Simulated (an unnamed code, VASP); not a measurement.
**InTe in two plane-wave programs**

One calculation is typed for both programs; each brings its own data sets. How far apart do they land? The cell is taken from a series of runs on this material, whose earlier steps may have relaxed, scaled, displaced or heated it; both programs get it as it stands.

Method: plane waves, with VASP 6.6.1 beside it; LDA, in the unnamed code.

### 1. The structure

It takes space group I4/mcm (No. 140, tetragonal). The conventional cell has a = 8.194 Å, b = 8.194 Å, c = 7.008 Å, α = 90.00°, β = 90.00°, γ = 90.00°. Nearest to In lie 8 Te at 3.46 Å and 2 In at 3.50 Å. Nearest to In lie 4 Te at 2.81 Å. Nearest to Te lie 6 In at 2.81 to 3.46 Å. Farther neighbours and most contacts between anions are not listed.

### 2. VASP: zone-centre phonons, LDA

Second derivatives magnify differences that forces hide, and they need a tight electronic threshold.

Lines of VASP's logs that name or quote its potential files are left out.

INCAR reads:

```
SYSTEM = InTe
PREC = Accurate
ENCUT = 500
EDIFF = 1E-08
NELM = 120
ISMEAR = 0
SIGMA = 0.1
LREAL = .FALSE.
ALGO = Normal
GGA = CA
NBANDS = 47
LORBIT = 11
LWAVE = .FALSE.
LCHARG = .FALSE.
ISIF = 2
IBRION = 8
LASPH = .TRUE.
GGA_COMPAT = .FALSE.
KPAR = 2
```

POSCAR reads:

```
InTe
1.0
   -4.0971577279      4.0971577279      3.5037525835
    4.0971577279     -4.0971577279      3.5037525835
    4.0971577279      4.0971577279     -3.5037525835
In Te
4 4
Direct
    0.7500000000      0.7500000000      0.0000000000
    0.2500000000      0.2500000000      0.0000000000
    0.2500000000      0.7500000000      0.5000000000
    0.7500000000      0.2500000000      0.5000000000
    0.6898770658      0.1898770658      0.8797541316
    0.1898770658      0.3101229342      0.5000000000
    0.8101229342      0.6898770658      0.5000000000
    0.3101229342      0.8101229342      0.1202458684
```

KPOINTS reads:

```
Automatic mesh
0
Gamma
4 4 4
0 0 0
```

Potentials, in the order of the species: In_d and Te (LDA family, release 64).

On the command line:

```
mpirun -np 2 vasp_std
```

What it wrote:

```text
[banner, memory and clock lines left out]
running    2 mpi-ranks, on    1 nodes
 distrk:  each k-point on    1 cores,    2 groups
 distr:  one band on    1 cores,    1 groups

 POSCAR found type information on POSCAR InTe
 POSCAR found :  2 types and       8 ions
 LDA part: xc-table for (Slater(with rela. corr.)+CA(PZ))
 , standard interpolation
 POSCAR, INCAR and KPOINTS ok, starting setup
 FFT: planning ... GRIDC
 FFT: planning ... GRID_SOFT
 FFT: planning ... GRID
 WAVECAR not read
 entering main loop
       N       E                     dE             d eps       ncg     rms          rms(c)
DAV:   1     0.728917453694E+03    0.72892E+03   -0.32213E+04  1222   0.173E+03
DAV:   2     0.711628055902E+02   -0.65775E+03   -0.64242E+03  1222   0.458E+02
DAV:   3    -0.243852975406E+02   -0.95548E+02   -0.92624E+02  1497   0.186E+02
DAV:   4    -0.301587009840E+02   -0.57734E+01   -0.57212E+01  1492   0.440E+01
DAV:   5    -0.304522246732E+02   -0.29352E+00   -0.29339E+00  1830   0.946E+00    0.116E+01
DAV:   6    -0.300965788918E+02    0.35565E+00   -0.63637E-01  1700   0.835E+00    0.722E+00
DAV:   7    -0.300460386480E+02    0.50540E-01   -0.41742E-01  1736   0.390E+00    0.930E-01
DAV:   8    -0.300374326696E+02    0.86060E-02   -0.71120E-02  1654   0.230E+00    0.884E-01
DAV:   9    -0.300371934905E+02    0.23918E-03   -0.62024E-03  1669   0.341E-01    0.383E-01
DAV:  10    -0.300370993884E+02    0.94102E-04   -0.38962E-04  1741   0.117E-01    0.211E-01
DAV:  11    -0.300370871670E+02    0.12221E-04   -0.10153E-04  1687   0.973E-02    0.458E-02
DAV:  12    -0.300370822331E+02    0.49339E-05   -0.29152E-05  1717   0.620E-02    0.204E-02
DAV:  13    -0.300370819741E+02    0.25898E-06   -0.24479E-06  1550   0.929E-03    0.113E-02
DAV:  14    -0.300370818826E+02    0.91507E-07   -0.17698E-06  1717   0.793E-03    0.238E-03
DAV:  15    -0.300370818542E+02    0.28402E-07   -0.24462E-07  1663   0.299E-03    0.348E-03
DAV:  16    -0.300370818528E+02    0.14006E-08   -0.27402E-08  1137   0.750E-04
   1 F= -.30037082E+02 E0= -.30035432E+02  d E =-.330036E-02
 Linear response reoptimize wavefunctions to high precision
DAV:   1    -0.300370818528E+02   -0.54570E-11   -0.31207E-09   807   0.348E-04
DAV:   2    -0.300370818529E+02   -0.57298E-10   -0.11075E-09   814   0.256E-04
DAV:   3    -0.300370818532E+02   -0.32196E-09   -0.42518E-10   814   0.150E-04
 Linear response DOF=           6
 Linear response progress:
  Degree of freedom:   1/  6
       N       E                     dE             d eps       ncg     rms          rms(c)
RMM:   1    -0.241267203557E+00   -0.24127E+00   -0.18338E-01  3281   0.221E+00
RMM:   2    -0.243454976387E+00   -0.21878E-02   -0.80620E-03  3439   0.439E-01    0.651E-02
RMM:   3    -0.243364459682E+00    0.90517E-04   -0.10250E-03  4091   0.139E-01    0.316E-02
RMM:   4    -0.243231145078E+00    0.13331E-03   -0.10800E-04  4103   0.457E-02    0.145E-02
RMM:   5    -0.243206591283E+00    0.24554E-04   -0.30470E-05  4320   0.181E-02    0.499E-03
RMM:   6    -0.243209475345E+00   -0.28841E-05   -0.76725E-06  4190   0.652E-03    0.233E-03
RMM:   7    -0.243215449662E+00   -0.59743E-05   -0.21389E-06  4320   0.287E-03    0.368E-04
RMM:   8    -0.243212248289E+00    0.32014E-05   -0.18193E-06  4176   0.122E-03    0.136E-04
RMM:   9    -0.243211557077E+00    0.69121E-06   -0.51908E-07  4389   0.562E-04    0.113E-04
RMM:  10    -0.243211401135E+00    0.15594E-06   -0.16487E-07  4356   0.278E-04    0.409E-05
RMM:  11    -0.243211060857E+00    0.34028E-06   -0.38996E-08  4308   0.156E-04    0.106E-05
RMM:  12    -0.243211094292E+00   -0.33435E-07   -0.56437E-08  4447   0.904E-05    0.113E-05
RMM:  13    -0.243211089780E+00    0.45117E-08   -0.22482E-08  4201   0.564E-05    0.123E-05
 first order change of Fermi-energy  -0.14846E-04
 force on displaced ion       1 direction 1 :  -0.862   0.000  -0.000
 Linear response progress:
  Degree of freedom:   2/  6
       N       E                     dE             d eps       ncg     rms          rms(c)
RMM:   1    -0.241383319726E+00   -0.24138E+00   -0.18433E-01  1921   0.217E+00
RMM:   2    -0.243432646415E+00   -0.20493E-02   -0.94672E-03  2022   0.418E-01    0.618E-02
RMM:   3    -0.243431209322E+00    0.14371E-05   -0.10819E-03  2350   0.132E-01    0.267E-02
RMM:   4    -0.243348854039E+00    0.82355E-04   -0.10453E-04  2371   0.430E-02    0.154E-02
RMM:   5    -0.243345927415E+00    0.29266E-05   -0.18379E-05  2441   0.162E-02    0.507E-03
RMM:   6    -0.243345164360E+00    0.76306E-06   -0.24110E-06  2412   0.572E-03    0.196E-03
RMM:   7    -0.243346498679E+00   -0.13343E-05   -0.74152E-07  2397   0.196E-03    0.542E-04
RMM:   8    -0.243344517935E+00    0.19807E-05   -0.91198E-08  2465   0.871E-04    0.157E-04
RMM:   9    -0.243344422394E+00    0.95541E-07   -0.10285E-08  2557   0.400E-04    0.177E-04
RMM:  10    -0.243344355311E+00    0.67083E-07    0.27668E-08  2500   0.168E-04    0.228E-04
RMM:  11    -0.243344146200E+00    0.20911E-06    0.21909E-08  2429   0.989E-05    0.124E-04
RMM:  12    -0.243344137488E+00    0.87117E-08    0.11492E-08  2530   0.536E-05    0.134E-04
 first order change of Fermi-energy   0.31077E-05
 force on displaced ion       1 direction 3 :   0.000  -0.000  -0.825
 Linear response progress:
  Degree of freedom:   3/  6
       N       E                     dE             d eps       ncg     rms          rms(c)
RMM:   1    -0.240479754481E+00   -0.24048E+00   -0.84817E-02  3306   0.281E+00
RMM:   2    -0.242715100567E+00   -0.22353E-02   -0.14597E-02  3522   0.589E-01    0.128E-01
RMM:   3    -0.242751816462E+00   -0.36716E-04   -0.18861E-03  4123   0.193E-01    0.700E-02
RMM:   4    -0.242570322830E+00    0.18149E-03   -0.20066E-04  4188   0.679E-02    0.294E-02
RMM:   5    -0.242553575077E+00    0.16748E-04   -0.33098E-05  4314   0.267E-02    0.960E-03
RMM:   6    -0.242560533093E+00   -0.69580E-05   -0.49707E-06  4381   0.103E-02    0.358E-03
RMM:   7    -0.242575483636E+00   -0.14951E-04   -0.10744E-06  4317   0.369E-03    0.108E-03
RMM:   8    -0.242572323392E+00    0.31602E-05   -0.51980E-07  4216   0.180E-03    0.527E-04
RMM:   9    -0.242569409634E+00    0.29138E-05   -0.18087E-07  4324   0.929E-04    0.143E-04
RMM:  10    -0.242570170097E+00   -0.76046E-06   -0.85455E-08  4464   0.467E-04    0.897E-05
RMM:  11    -0.242570153703E+00    0.16394E-07   -0.68815E-08  4535   0.251E-04    0.218E-05
RMM:  12    -0.242570208493E+00   -0.54790E-07   -0.48883E-08  4523   0.148E-04    0.583E-05
RMM:  13    -0.242570232551E+00   -0.24058E-07   -0.51550E-08  4500   0.896E-05    0.939E-05
RMM:  14    -0.242570210763E+00    0.21788E-07   -0.13900E-08  4345   0.608E-05    0.486E-05
RMM:  15    -0.242570198514E+00    0.12250E-07   -0.29446E-09  4298   0.424E-05    0.384E-05
RMM:  16    -0.242570188942E+00    0.95720E-08   -0.10830E-09  4231   0.322E-05    0.300E-05
 first order change of Fermi-energy  -0.59942E-05
 force on displaced ion       3 direction 1 :  -5.181  -0.000   0.000
 Linear response progress:
  Degree of freedom:   4/  6
       N       E                     dE             d eps       ncg     rms          rms(c)
RMM:   1    -0.241065716573E+00   -0.24107E+00   -0.94844E-02  2473   0.268E+00
RMM:   2    -0.242949216916E+00   -0.18835E-02   -0.15437E-02  2692   0.568E-01    0.135E-01
RMM:   3    -0.242949372152E+00   -0.15524E-06   -0.16906E-03  3038   0.182E-01    0.744E-02
RMM:   4    -0.242771012780E+00    0.17836E-03   -0.18988E-04  3060   0.623E-02    0.269E-02
RMM:   5    -0.242752370791E+00    0.18642E-04   -0.38955E-05  3180   0.256E-02    0.817E-03
RMM:   6    -0.242761412115E+00   -0.90413E-05   -0.12820E-05  3216   0.882E-03    0.400E-03
RMM:   7    -0.242773553859E+00   -0.12142E-04   -0.19954E-06  3170   0.326E-03    0.898E-04
RMM:   8    -0.242769865821E+00    0.36880E-05   -0.27578E-06  3211   0.152E-03    0.803E-04
RMM:   9    -0.242770121341E+00   -0.25552E-06    0.25611E-07  3161   0.793E-04    0.323E-04
RMM:  10    -0.242770916057E+00   -0.79472E-06   -0.13375E-08  3098   0.415E-04    0.127E-04
RMM:  11    -0.242770969554E+00   -0.53497E-07   -0.21944E-07  3411   0.215E-04    0.914E-05
RMM:  12    -0.242770889489E+00    0.80065E-07   -0.16882E-08  3274   0.112E-04    0.903E-05
RMM:  13    -0.242770879697E+00    0.97925E-08    0.18856E-08  3197   0.694E-05    0.996E-05
 first order change of Fermi-energy  -0.71512E-05
 force on displaced ion       3 direction 3 :  -0.000   0.000  -7.655
 Linear response progress:
  Degree of freedom:   5/  6
       N       E                     dE             d eps       ncg     rms          rms(c)
RMM:   1    -0.564100574574E-01   -0.56410E-01    0.60924E-02  4274   0.765E-01
RMM:   2    -0.544376468313E-01    0.19724E-02   -0.15111E-03  3696   0.291E-01    0.886E-02
RMM:   3    -0.547900274670E-01   -0.35238E-03   -0.10147E-03  4260   0.113E-01    0.457E-02
RMM:   4    -0.548333486287E-01   -0.43321E-04   -0.94496E-05  4261   0.403E-02    0.294E-02
RMM:   5    -0.548509479620E-01   -0.17599E-04   -0.14343E-05  4222   0.159E-02    0.733E-03
RMM:   6    -0.548479561595E-01    0.29918E-05   -0.18003E-06  4365   0.535E-03    0.428E-03
RMM:   7    -0.548459987304E-01    0.19574E-05   -0.45784E-07  4211   0.221E-03    0.173E-03
RMM:   8    -0.548462211816E-01   -0.22245E-06    0.94751E-08  4189   0.841E-04    0.829E-04
RMM:   9    -0.548463671322E-01   -0.14595E-06    0.17646E-07  4474   0.366E-04    0.201E-04
RMM:  10    -0.548464824552E-01   -0.11532E-06    0.16780E-07  4403   0.174E-04    0.199E-04
RMM:  11    -0.548465050549E-01   -0.22600E-07   -0.10242E-07  4298   0.745E-05    0.543E-05
RMM:  12    -0.548464899291E-01    0.15126E-07    0.47279E-08  4570   0.383E-05    0.114E-04
RMM:  13    -0.548464911239E-01   -0.11948E-08    0.27225E-08  4367   0.214E-05    0.663E-05
 first order change of Fermi-energy  -0.28694E+00
 force on displaced ion       5 direction 1 :  -4.299  -2.464   0.000
 Linear response progress:
  Degree of freedom:   6/  6
       N       E                     dE             d eps       ncg     rms          rms(c)
RMM:   1    -0.564236012747E-01   -0.56424E-01    0.59404E-02  4646   0.732E-01
RMM:   2    -0.538658151669E-01    0.25578E-02   -0.16804E-03  3603   0.346E-01    0.874E-02
RMM:   3    -0.542830848251E-01   -0.41727E-03   -0.91534E-04  3995   0.132E-01    0.476E-02
RMM:   4    -0.543576854933E-01   -0.74601E-04   -0.13334E-04  4195   0.522E-02    0.206E-02
RMM:   5    -0.543721452242E-01   -0.14460E-04   -0.15145E-05  4378   0.174E-02    0.966E-03
RMM:   6    -0.543698025449E-01    0.23427E-05   -0.18952E-06  4346   0.580E-03    0.344E-03
RMM:   7    -0.543689704795E-01    0.83207E-06   -0.31333E-07  4317   0.220E-03    0.192E-03
RMM:   8    -0.543693506247E-01   -0.38015E-06   -0.12307E-07  4100   0.102E-03    0.484E-04
RMM:   9    -0.543701228630E-01   -0.77224E-06    0.99697E-08  4425   0.453E-04    0.736E-04
RMM:  10    -0.543701005318E-01    0.22331E-07   -0.91388E-08  4533   0.170E-04    0.146E-03
RMM:  11    -0.543700942627E-01    0.62691E-08    0.11753E-08  4355   0.804E-05    0.629E-04
 first order change of Fermi-energy  -0.10059E-04
 force on displaced ion       5 direction 3 :  -0.001  -0.001  -4.229
 Linear response finished
```

(Continued in part 2 of 2.)

[Lines on the potential files, build, host, timing and source positions are cut from VASP's logs without a mark.]

[Logs are printed without paths, hosts, clocks, repeated set-up lines and the standing remarks that a program may print on its own settings, such as how far it seeks lower states.]

[Hosts, paths, dates, database ids (printed as entryN), source tags and the programs' standing remarks are cut or masked in the printed files.]

[VASP runs that did not converge can be left out without a line of their own.]
